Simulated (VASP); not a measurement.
A run of VASP 6.6.1:

Contents of INCAR:

```
SYSTEM = SbAs
PREC     = Accurate       ! precision mode
ENCUT    = 600            ! plane-wave cutoff, eV
EDIFF    = 1E-6           ! SCF threshold, eV
ISMEAR   = 0              ! smearing method
SIGMA    = 0.03           ! smearing width, eV
LREAL    = .False.        ! projectors in reciprocal space
LASPH    = .True.         ! aspherical terms in the spheres
NELM     = 80             ! most SCF steps
ALGO     = Normal         ! electronic algorithm
ISIF     = 3              ! what is computed and relaxed
LWAVE    = .False.        ! write WAVECAR
LCHARG   = .False.        ! write CHGCAR
METAGGA  = R2SCAN         ! meta-GGA
LMIXTAU  = .True.       
IBRION   = 2              ! ionic algorithm
NSW      = 90             ! ionic steps
EDIFFG   = -0.01          ! ionic threshold
```

The input KPOINTS:

```
Automatic mesh
0
Gamma
  12 12 10
  0 0 0
```

The input POSCAR:

```
SbAs
1.0
    2.0327141219      1.1735880455      3.7165943000
   -2.0327141219      1.1735880455      3.7165943000
    0.0000000000     -2.3471760909      3.7165943000
Sb As
1 1
Direct
    0.2290984100      0.2290984100      0.2290984100
    0.7708995900      0.7708995900      0.7708995900
```

Potentials or basis: VASP PAW PBE potentials, release 64 (Sb, As).

Run with:

```bash
$ cat potpaw_PBE.64/Sb/POTCAR potpaw_PBE.64/As/POTCAR > POTCAR
$ mpirun -np 1 vasp_std > vasp.out
```

Hardware: 1 thread of Intel(R) Xeon(R) 6975P-C (Granite Rapids), with other jobs on the host.

Problem. Estimate the wall time of this run.

Solution. Run time: 7.5 min on 1 thread of Intel(R) Xeon(R) 6975P-C (Granite Rapids) (shared host), peak memory 0.46 GiB. Counts: scf iterations 20, k points 391, ion steps 2.
